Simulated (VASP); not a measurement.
# K3Na in VASP: notebook

Runs on K3Na. Level: PBEsol. Tasks: single point.

Program: VASP 6.6.1. These are calculated values, not measurements. Logs are shortened: lines on timing, memory, paths and dates and some standing lists are left out, and cuts for length are marked.

### 1 The cell of the first run

It takes space group Pm-3m (No. 221, cubic). The conventional cell has a = 6.064 Å, b = 6.064 Å, c = 6.064 Å, α = 90.00°, β = 90.00°, γ = 90.00°. Within 5.6 Å of K (site symmetry 4/mmm) lie 8 K at 4.29 Å and 4 Na at 4.29 Å. Na (site symmetry m-3m) has 12 K at 4.29 Å within 5.6 Å.

### 2 Single point, PBEsol (strain -0.030 along x and y, -0.030 along z)

Input file INCAR:

```
  PREC = Accurate
  ENCUT = 520
  EDIFF = 1E-6
  ISMEAR = 0
  SIGMA = 0.15
  LREAL = False
  LASPH = True
  NELM = 100
  ALGO = Normal
  ISIF = 2
  LWAVE = False
  LCHARG = True
  GGA = PS
  LELF = True
  LVHAR = True
  NBANDS = 25
```

Input file KPOINTS:

```
regular mesh
0
Gamma
  8 8 8
```

Input file POSCAR:

```
K3Na
1.0
    6.0644270610      0.0000000000      0.0000000000
    0.0000000000      6.0644270610      0.0000000000
    0.0000000000      0.0000000000      6.0644270610
K Na
3 1
Direct
    0.0000000000      0.5000000000      0.5000000000
    0.5000000000      0.0000000000      0.5000000000
    0.5000000000      0.5000000000      0.0000000000
    0.0000000000      0.0000000000      0.0000000000
```

Potentials or basis: VASP PAW PBE potentials, release 64 (K_sv, Na_pv).

Started as:

```sh
$ cat potpaw_PBE.64/K_sv/POTCAR potpaw_PBE.64/Na_pv/POTCAR > POTCAR
$ mpirun -np 1 vasp_std > vasp.out
```

OUTCAR:

```text
PREC = Accurate
   ENCUT = 520
   EDIFF = 1E-6
   ISMEAR = 0
   LREAL = False
   LASPH = True
   NELM = 100
   ISIF = 2
   GGA = PS

 ion  position               nearest neighbor table
   1  0.000  0.500  0.500-
   2  0.500  0.000  0.500-
   3  0.500  0.500  0.000-
   4  0.000  0.000  0.000-

  LATTYP: Found a simple cubic cell.
 ALAT       =     6.0644270610

  Lattice vectors:

 A1 = (   6.0644270610,   0.0000000000,   0.0000000000)
 A2 = (   0.0000000000,   6.0644270610,   0.0000000000)
 A3 = (   0.0000000000,   0.0000000000,   6.0644270610)

Analysis of symmetry for initial positions (statically):
=====================================================================
 Subroutine PRICEL returns:
 Original cell was already a primitive cell.

 Routine SETGRP: Setting up the symmetry group for a
 simple cubic supercell.

 Subroutine GETGRP returns: Found 48 space group operations
 (whereof 48 operations were pure point group operations)
 out of a pool of 48 trial point group operations.

The static configuration has the point symmetry O_h .

Analysis of symmetry for dynamics (positions and initial velocities):
=====================================================================
 Subroutine PRICEL returns:
 Original cell was already a primitive cell.

 Routine SETGRP: Setting up the symmetry group for a
 simple cubic supercell.

 Subroutine GETGRP returns: Found 48 space group operations
 (whereof 48 operations were pure point group operations)
 out of a pool of 48 trial point group operations.

The dynamic configuration has the point symmetry O_h .

 Subroutine INISYM returns: Found 48 space group operations
 (whereof 48 operations are pure point group operations),
 and found     1 'primitive' translations

----------------------------------------------------------------------------------------

                                     Primitive cell

  volume of cell :     223.0331

  direct lattice vectors                    reciprocal lattice vectors
     6.064427061  0.000000000  0.000000000     0.164896039  0.000000000  0.000000000
     0.000000000  6.064427061  0.000000000     0.000000000  0.164896039  0.000000000
     0.000000000  0.000000000  6.064427061     0.000000000  0.000000000  0.164896039

  length of vectors
     6.064427061  6.064427061  6.064427061     0.164896039  0.164896039  0.164896039

  position of ions in fractional coordinates (direct lattice)
     0.000000000  0.500000000  0.500000000
     0.500000000  0.000000000  0.500000000
     0.500000000  0.500000000  0.000000000
     0.000000000  0.000000000  0.000000000

  ion indices of the primitive-cell ions
   primitive index   ion index
                 1           1
                 2           2
                 3           3
                 4           4

----------------------------------------------------------------------------------------

 KPOINTS: regular mesh

Automatic generation of k-mesh.
 Grid dimensions read from file:
 generate k-points for:    8    8    8

 Generating k-lattice:

  Cartesian coordinates                     Fractional coordinates (reciprocal lattice)
     0.020612005  0.000000000  0.000000000     0.125000000  0.000000000  0.000000000
     0.000000000  0.020612005  0.000000000     0.000000000  0.125000000  0.000000000
     0.000000000  0.000000000  0.020612005     0.000000000  0.000000000  0.125000000

  Length of vectors
     0.020612005  0.020612005  0.020612005

  Shift w.r.t. Gamma in fractional coordinates (k-lattice)
     0.000000000  0.000000000  0.000000000

 Subroutine IBZKPT returns following result:
 ===========================================

 Found     35 irreducible k-points:

 Following reciprocal coordinates:
            Coordinates               Weight
  0.000000  0.000000  0.000000      1.000000
  0.125000  0.000000  0.000000      6.000000
  0.250000  0.000000  0.000000      6.000000
  0.375000  0.000000  0.000000      6.000000
  0.500000  0.000000  0.000000      3.000000
  0.125000  0.125000  0.000000     12.000000
[... 16 lines left out ...]
  0.375000  0.375000  0.125000     24.000000
  0.500000  0.375000  0.125000     24.000000
 [... further k-points ...]
   k-points           NKPTS =     35   k-points in BZ     NKDIM =     35   number of bands    NBANDS=     25
   number of dos      NEDOS =    301   number of ions     NIONS =      4
   total plane-waves  NPLWV = 110592
   dimension x,y,z NGX =    48 NGY =   48 NGZ =   48
   dimension x,y,z NGXF=    96 NGYF=   96 NGZF=   96
   ions per type =               3   1
   NGX,Y,Z   is equivalent  to a cutoff of  13.16, 13.16, 13.16 a.u.
   NGXF,Y,Z  is equivalent  to a cutoff of  26.32, 26.32, 26.32 a.u.
 SYSTEM =  unknown system
   PREC   = accura    normal or accurate (medium, high low for compatibility)
   ISTART =      0    job   : 0-new  1-cont  2-samecut
   ICHARG =      2    charge: 1-file 2-atom 10-const
   ISPIN  =      1    spin polarized calculation?
   LNONCOLLINEAR =      F non collinear calculations
   LSORBIT =      F    spin-orbit coupling
   LASPH  =      T    aspherical Exc in radial PAW
   ENCUT  =  520.0 eV  38.22 Ry    6.18 a.u.  11.28 11.28 11.28*2*pi/ulx,y,z
   NELM   =    100;   NELMIN=  2; NELMDL= -5     # of ELM steps
   EDIFF  = 0.1E-05   stopping-criterion for ELM
   LREAL  =      F    real-space projection
   EDIFFG = 0.1E-04   stopping-criterion for IOM
   NSW    =      0    number of steps for IOM
   IBRION =     -1    ionic relax: 0-MD 1-quasi-New 2-CG
   NFREE  =      0    steps in history (QN), initial steepest desc. (CG)
   ISIF   =      2    stress and relaxation
   ISYM   =      2    0-nonsym 1-usesym 2-fastsym
   POTIM  = 0.5000    time-step for ionic-motion
   TEBEG  =    0.0;   TEEND  =   0.0 temperature during run
   PSTRESS=    0.0 pullay stress
   NELECT =      34.0000    total number of electrons
   NUPDOWN=      -1.0000    fix difference up-down
   EMIN   =  10.00;   EMAX   =-10.00  energy-range for DOS
   EFERMI =   0.00;   METHOD = LEGACY
   ISMEAR =     0;   SIGMA  =   0.15  broadening in eV -4-tet -1-fermi 0-gaus
   EFERMI_NEDOS =   21; number of points for ismear=-14 and -15
   IALGO  =     38    algorithm
   IMIX   =      4    mixing-type and parameters
     AMIX     =   0.40;   BMIX     =  1.00
     AMIX_MAG =   1.60;   BMIX_MAG =  1.00
  volume/ion in A,a.u.               =      55.76       376.28
  Fermi-wavevector in a.u.,A,eV,Ry     =   0.874537  1.652635 10.405932  0.764814
  Thomas-Fermi vector in A             =   1.994082
   LORBIT       =      0    0 simple, 1 ext, 2 COOP (PROOUT), +10 PAW based schemes
   GGA     = PS    functional components
   LHFCALC =     F    Hartree Fock is set to
   AEXX    =    0.0000 exact exchange contribution
   IVDW    =     0    specifies the selected vdW correction
   LEPSILON=     F    determine dielectric tensor
   LRPA    =     F    only Hartree local field effects (RPA)
 non-spin polarized calculation
 Gauss-broadening in eV      SIGMA  =   0.15
  energy-cutoff  :      520.00
  volume of cell :      223.03
 maximum number of plane-waves:      6031
 NGX is ok and might be reduce to    48
   NGX = 23   NGY = 23   NGZ = 23

 number of electron      33.9999981 magnetization

 Free energy of the ion-electron system (eV)
  ---------------------------------------------------
  ext. energy  EPLUGINS =         0.00000000
  ---------------------------------------------------
  free energy    TOTEN  =        -4.71396258 eV

  energy without entropy =       -4.68358388  energy(sigma->0) =       -4.69877323

 E-fermi :   0.2140     XC(G=0):  -6.2074

 val. band max:        0.1928296896   @ k =   0.2500   0.2500   0.0000
 cond. band min:       0.2410160328   @ k =   0.3750   0.3750   0.2500
 fundamental gap:      0.0481863432
 Fermi energy:         0.2139574754

 k-point     1 :       0.0000    0.0000    0.0000
  band No.  band energies     occupation
      1     -31.6437      2.00000
      2     -31.6299      2.00000
      3     -31.6299      2.00000
      4     -24.7029      2.00000
      5     -24.7029      2.00000
      6     -24.7029      2.00000
[... 17 lines left out ...]
     24       2.9162      0.00000
     25       2.9162      0.00000

 k-point     2 :       0.1250    0.0000    0.0000
  band No.  band energies     occupation
      1     -31.6432      2.00000
      2     -31.6304      2.00000
      3     -31.6299      2.00000
      4     -24.7029      2.00000
      5     -24.7029      2.00000
      6     -24.7029      2.00000
[... 17 lines left out ...]
     24       2.8652      0.00000
     25       2.9626      0.00000

 k-point     3 :       0.2500    0.0000    0.0000
  band No.  band energies     occupation
      1     -31.6419      2.00000
      2     -31.6317      2.00000
      3     -31.6299      2.00000
      4     -24.7030      2.00000
      5     -24.7029      2.00000
      6     -24.7029      2.00000
[... 17 lines left out ...]
     24       3.0948      0.00000
     25       3.1140      0.00000

 k-point     4 :       0.3750    0.0000    0.0000
  band No.  band energies     occupation
      1     -31.6402      2.00000
      2     -31.6334      2.00000
      3     -31.6299      2.00000
      4     -24.7030      2.00000
      5     -24.7029      2.00000
      6     -24.7029      2.00000
[... 17 lines left out ...]
     24       3.2798      0.00000
     25       3.7397      0.00000
[... 477 lines left out ...]
 k-point    22 :       0.5000    0.2500    0.1250
  band No.  band energies     occupation
      1     -31.6375      2.00000
      2     -31.6345      2.00000
      3     -31.6315      2.00000
      4     -24.7030      2.00000
      5     -24.7030      2.00000
      6     -24.7029      2.00000
[... 17 lines left out ...]
     24       3.2928      0.00000
     25       3.3169      0.00000

 k-point    23 :       0.3750    0.3750    0.1250
  band No.  band energies     occupation
      1     -31.6371      2.00000
      2     -31.6338      2.00000
      3     -31.6325      2.00000
      4     -24.7030      2.00000
      5     -24.7030      2.00000
      6     -24.7029      2.00000
[... 17 lines left out ...]
     24       3.3849      0.00000
     25       3.6398      0.00000

 k-point    24 :       0.5000    0.3750    0.1250
  band No.  band energies     occupation
      1     -31.6361      2.00000
      2     -31.6345      2.00000
      3     -31.6328      2.00000
      4     -24.7030      2.00000
      5     -24.7030      2.00000
      6     -24.7029      2.00000
[... 17 lines left out ...]
     24       3.4980      0.00000
     25       3.5191      0.00000

 [... further k-points ...]

------------------------ aborting loop because EDIFF is reached ----------------------------------------

  FORCE on cell =-STRESS in cart. coord.  units (eV):
  Direction    XX          YY          ZZ          XY          YZ          ZX
  --------------------------------------------------------------------------------------
  -------------------------------------------------------------------------------------
  Total        0.6582152      0.6582152      0.6582152     -0.0000000      0.0000000      0.0000000
  in kB        4.7283449      4.7283449      4.7283449     -0.0000000      0.0000000      0.0000000
  external PRESSURE =       4.7283449 kB  Pullay stress =       0.0000000 kB

 VOLUME and BASIS-vectors are now :
 -----------------------------------------------------------------------------
  energy-cutoff  :      520.00
  volume of cell :      223.03
      direct lattice vectors                 reciprocal lattice vectors
     6.064427061  0.000000000  0.000000000     0.164896039  0.000000000  0.000000000
     0.000000000  6.064427061  0.000000000     0.000000000  0.164896039  0.000000000
     0.000000000  0.000000000  6.064427061     0.000000000  0.000000000  0.164896039

 POSITION                                       TOTAL-FORCE (eV/Angst)
 -----------------------------------------------------------------------------------
      0.00000      3.03221      3.03221         0.000000      0.000000      0.000000
      3.03221      0.00000      3.03221         0.000000      0.000000      0.000000
      3.03221      3.03221      0.00000         0.000000      0.000000      0.000000
      0.00000      0.00000      0.00000         0.000000      0.000000      0.000000
 -----------------------------------------------------------------------------------
    total drift:                                0.000000     -0.000000     -0.000000

  FREE ENERGIE OF THE ION-ELECTRON SYSTEM (eV)
  ---------------------------------------------------
  free  energy   TOTEN  =        -4.7139625784 eV

  energy  without entropy=       -4.6835838793  energy(sigma->0) =       -4.69877323
```

Run time: 85 s. Hardware: 1 thread of Intel Xeon 6975P-C (Granite Rapids), shared host; peak memory 0.4 GiB.

Results:

- Free energy: -4.7140 eV
- Pressure: 0.5 GPa
- Band gap on the k mesh: zero (band 17 reaches 0.84 eV, above the bottom of band 18 at -0.15 eV)

Caveat: the cell differs from its parent crystal (strain -0.030 along x and y, -0.030 along z); the PAW data sets were made with another functional, which shifts forces and pressure a little.

### 3 Single point, PBEsol (strain -0.015 along x and y, -0.030 along z)

Input file INCAR:

```
ALGO = Normal
EDIFF = 1E-6
ENCUT = 520
GGA = PS
ISIF = 2
ISMEAR = 0
LASPH = T
LCHARG = F
LREAL = F
LWAVE = F
NBANDS = 25
NELM = 100
PREC = Accurate
SIGMA = 0.15
```

Input file KPOINTS:

```
k-points
0
Gamma
  8 8 8
```

Edit POSCAR of step 2 so:

```diff
@@ -2,4 +2,4 @@
 1.0
-    6.0644270610      0.0000000000      0.0000000000
-    0.0000000000      6.0644270610      0.0000000000
+    6.1582068609      0.0000000000      0.0000000000
+    0.0000000000      6.1582068609      0.0000000000
     0.0000000000      0.0000000000      6.0644270610
```

Potentials or basis: VASP PAW PBE potentials, release 64 (K_sv, Na_pv).

Started as:

```sh
$ cat potpaw_PBE.64/K_sv/POTCAR potpaw_PBE.64/Na_pv/POTCAR > POTCAR
$ mpirun -np 1 vasp_std > vasp.out
```

Run time: 2.7 min. Hardware: 1 thread of Intel Xeon 6975P-C (Granite Rapids), shared host; peak memory 0.55 GiB.

The run converged. Its results:

| Quantity | Value |
| --- | --- |
| Free energy | -4.7313 eV |
| Pressure | 0.3 GPa |
| Band gap on the k mesh | zero (band 17 reaches 0.75 eV, above the bottom of band 18 at -0.24 eV) |

Levels at points of the mesh, in eV from the Fermi level:
| k point | band 15 | band 16 | band 17 | band 18 | band 19 | band 20 |
| --- | --- | --- | --- | --- | --- | --- |
| (0.00, 0.00, 0.00) | -15.37 | -2.50 | 0.60 | 1.31 | 1.36 | 1.56 |
| (0.50, 0.00, 0.00) | -15.38 | -1.47 | -1.35 | 1.34 | 1.70 | 1.80 |
| (0.50, 0.50, 0.00) | -15.36 | -0.65 | -0.37 | -0.37 | -0.23 | 2.09 |
| (0.00, 0.00, 0.50) | -15.38 | -1.44 | -1.32 | 1.35 | 1.72 | 1.72 |
| (0.50, 0.00, 0.50) | -15.37 | -0.62 | -0.34 | -0.34 | -0.19 | 2.01 |
| (0.50, 0.50, 0.50) | -15.36 | -0.18 | 0.62 | 0.62 | 0.62 | 0.62 |

Caveat: the cell differs from its parent crystal (strain -0.015 along x and y, -0.030 along z); the PAW data sets were made with another functional, which shifts forces and pressure a little.

### 4 Single point, PBEsol (strain -0.015 along x and y, -0.015 along z)

Input file INCAR:

```
PREC = Accurate
ENCUT = 520
EDIFF = 1E-6
ISMEAR = 0
SIGMA = 0.15
LREAL = False
LASPH = True
NELM = 100
ALGO = Normal
ISIF = 2
LWAVE = False
LCHARG = True
GGA = PS
LELF = True
LVHAR = True
NBANDS = 25
```

Input file KPOINTS:

```
Automatic mesh
0
Gamma
  8 8 8
```

Edit POSCAR of step 3 so:

```diff
@@ -4,3 +4,3 @@
     0.0000000000      6.1582068609      0.0000000000
-    0.0000000000      0.0000000000      6.0644270610
+    0.0000000000      0.0000000000      6.1582068609
 K Na
```

Started as:

```sh
$ cat potpaw_PBE.64/K_sv/POTCAR potpaw_PBE.64/Na_pv/POTCAR > POTCAR
$ mpirun -np 1 vasp_std > vasp.out
```

Run time: 81 s. Hardware: 1 thread of Intel Xeon 6975P-C (Granite Rapids), shared host; peak memory 0.41 GiB.

Results (log left out):

| Item | Value |
| --- | --- |
| Free energy | -4.7374 eV |
| Pressure | 0.2 GPa |
| Band gap on the k mesh | zero (band 17 reaches 0.71 eV, above the bottom of band 18 at -0.25 eV) |

Levels at points of the mesh, in eV from the Fermi level:
```tsv
k point	band 14	band 15	band 16	band 17	band 18	band 19	band 20	band 21
(0.00, 0.00, 0.00)	-15.38	-15.38	-2.48	0.61	1.34	1.34	1.58	1.58
(0.50, 0.00, 0.00)	-15.39	-15.39	-1.45	-1.33	1.35	1.74	1.74	2.01
(0.50, 0.50, 0.00)	-15.39	-15.37	-0.63	-0.35	-0.35	-0.21	2.03	2.43
(0.50, 0.50, 0.50)	-15.37	-15.37	-0.18	0.61	0.61	0.61	0.62	0.62
```

Caveat: the cell differs from its parent crystal (strain -0.015 along x and y, -0.015 along z); the PAW data sets were made with another functional, which shifts forces and pressure a little.

### 5 Single point, PBEsol (strain -0.030 along x and y, -0.015 along z)

Input file INCAR:

```
SYSTEM = K3Na
ALGO     = Normal         ! electronic algorithm
EDIFF    = 1E-7           ! SCF threshold, eV
ENCUT    = 520            ! plane-wave cutoff, eV
GGA      = PS             ! functional
ISIF     = 2              ! what is computed and relaxed
ISMEAR   = 0              ! smearing method
LASPH    = .True.         ! aspherical terms in the spheres
LCHARG   = .False.        ! write CHGCAR
LREAL    = .False.        ! projectors in reciprocal space
LWAVE    = .False.        ! write WAVECAR
NBANDS   = 25             ! bands
NELM     = 100            ! most SCF steps
PREC     = Accurate       ! precision mode
SIGMA    = 0.15           ! smearing width, eV
```

Input file KPOINTS:

```
k-points
0
Gamma
  8 8 8
  0 0 0
```

Edit POSCAR of step 4 so:

```diff
@@ -2,4 +2,4 @@
 1.0
-    6.1582068609      0.0000000000      0.0000000000
-    0.0000000000      6.1582068609      0.0000000000
+    6.0644270610      0.0000000000      0.0000000000
+    0.0000000000      6.0644270610      0.0000000000
     0.0000000000      0.0000000000      6.1582068609
```

Started as:

```sh
$ cat potpaw_PBE.64/K_sv/POTCAR potpaw_PBE.64/Na_pv/POTCAR > POTCAR
$ mpirun -np 1 vasp_std > vasp.out
```

Wall time 2.9 min (1 thread of Intel Xeon 6975P-C (Granite Rapids), shared host); peak memory 0.55 GiB.

Results (log left out):

| Quantity | Value |
| --- | --- |
| Free energy | -4.7234 eV |
| Pressure | 0.4 GPa |
| Band gap on the k mesh | zero (band 17 reaches 0.80 eV, above the bottom of band 18 at -0.19 eV) |

Levels at points of the mesh, in eV from the Fermi level:
```tsv
k point	band 15	band 16	band 17	band 18	band 19	band 20
(0.00, 0.00, 0.00)	-15.36	-2.53	0.59	1.31	1.36	1.54
(0.50, 0.00, 0.00)	-15.37	-1.46	-1.34	1.34	1.69	1.79
(0.50, 0.50, 0.00)	-15.36	-0.62	-0.34	-0.34	-0.18	1.99
(0.00, 0.00, 0.50)	-15.37	-1.49	-1.37	1.34	1.77	1.77
(0.50, 0.00, 0.50)	-15.36	-0.64	-0.37	-0.37	-0.21	2.06
(0.50, 0.50, 0.50)	-15.36	-0.19	0.62	0.62	0.62	0.63
```

Caveat: the cell differs from its parent crystal (strain -0.030 along x and y, -0.015 along z); the PAW data sets were made with another functional, which shifts forces and pressure a little.

### 6 The runs side by side

```tsv
cell	gap on the mesh (eV)	pressure (GPa)
a = 6.064 Å, 4 atoms	none	0.5
a = 6.158, b = 6.158, c = 6.064 Å, 4 atoms	none	0.3
a = 6.158 Å, 4 atoms	none	0.2
a = 6.064, b = 6.064, c = 6.158 Å, 4 atoms	none	0.4
```

Alike in all rows: task single point; level PBEsol; potentials or basis VASP PAW PBE potentials, release 64 (K_sv, Na_pv); no spin polarisation; k mesh 8 × 8 × 8; cutoff (eV) 520; smearing gaussian 0.15 eV.

Caveats: the PAW data sets were made with another functional, which shifts forces and pressure a little.

Total energies depend on the potentials used, so only differences within one code and one set of settings carry meaning.
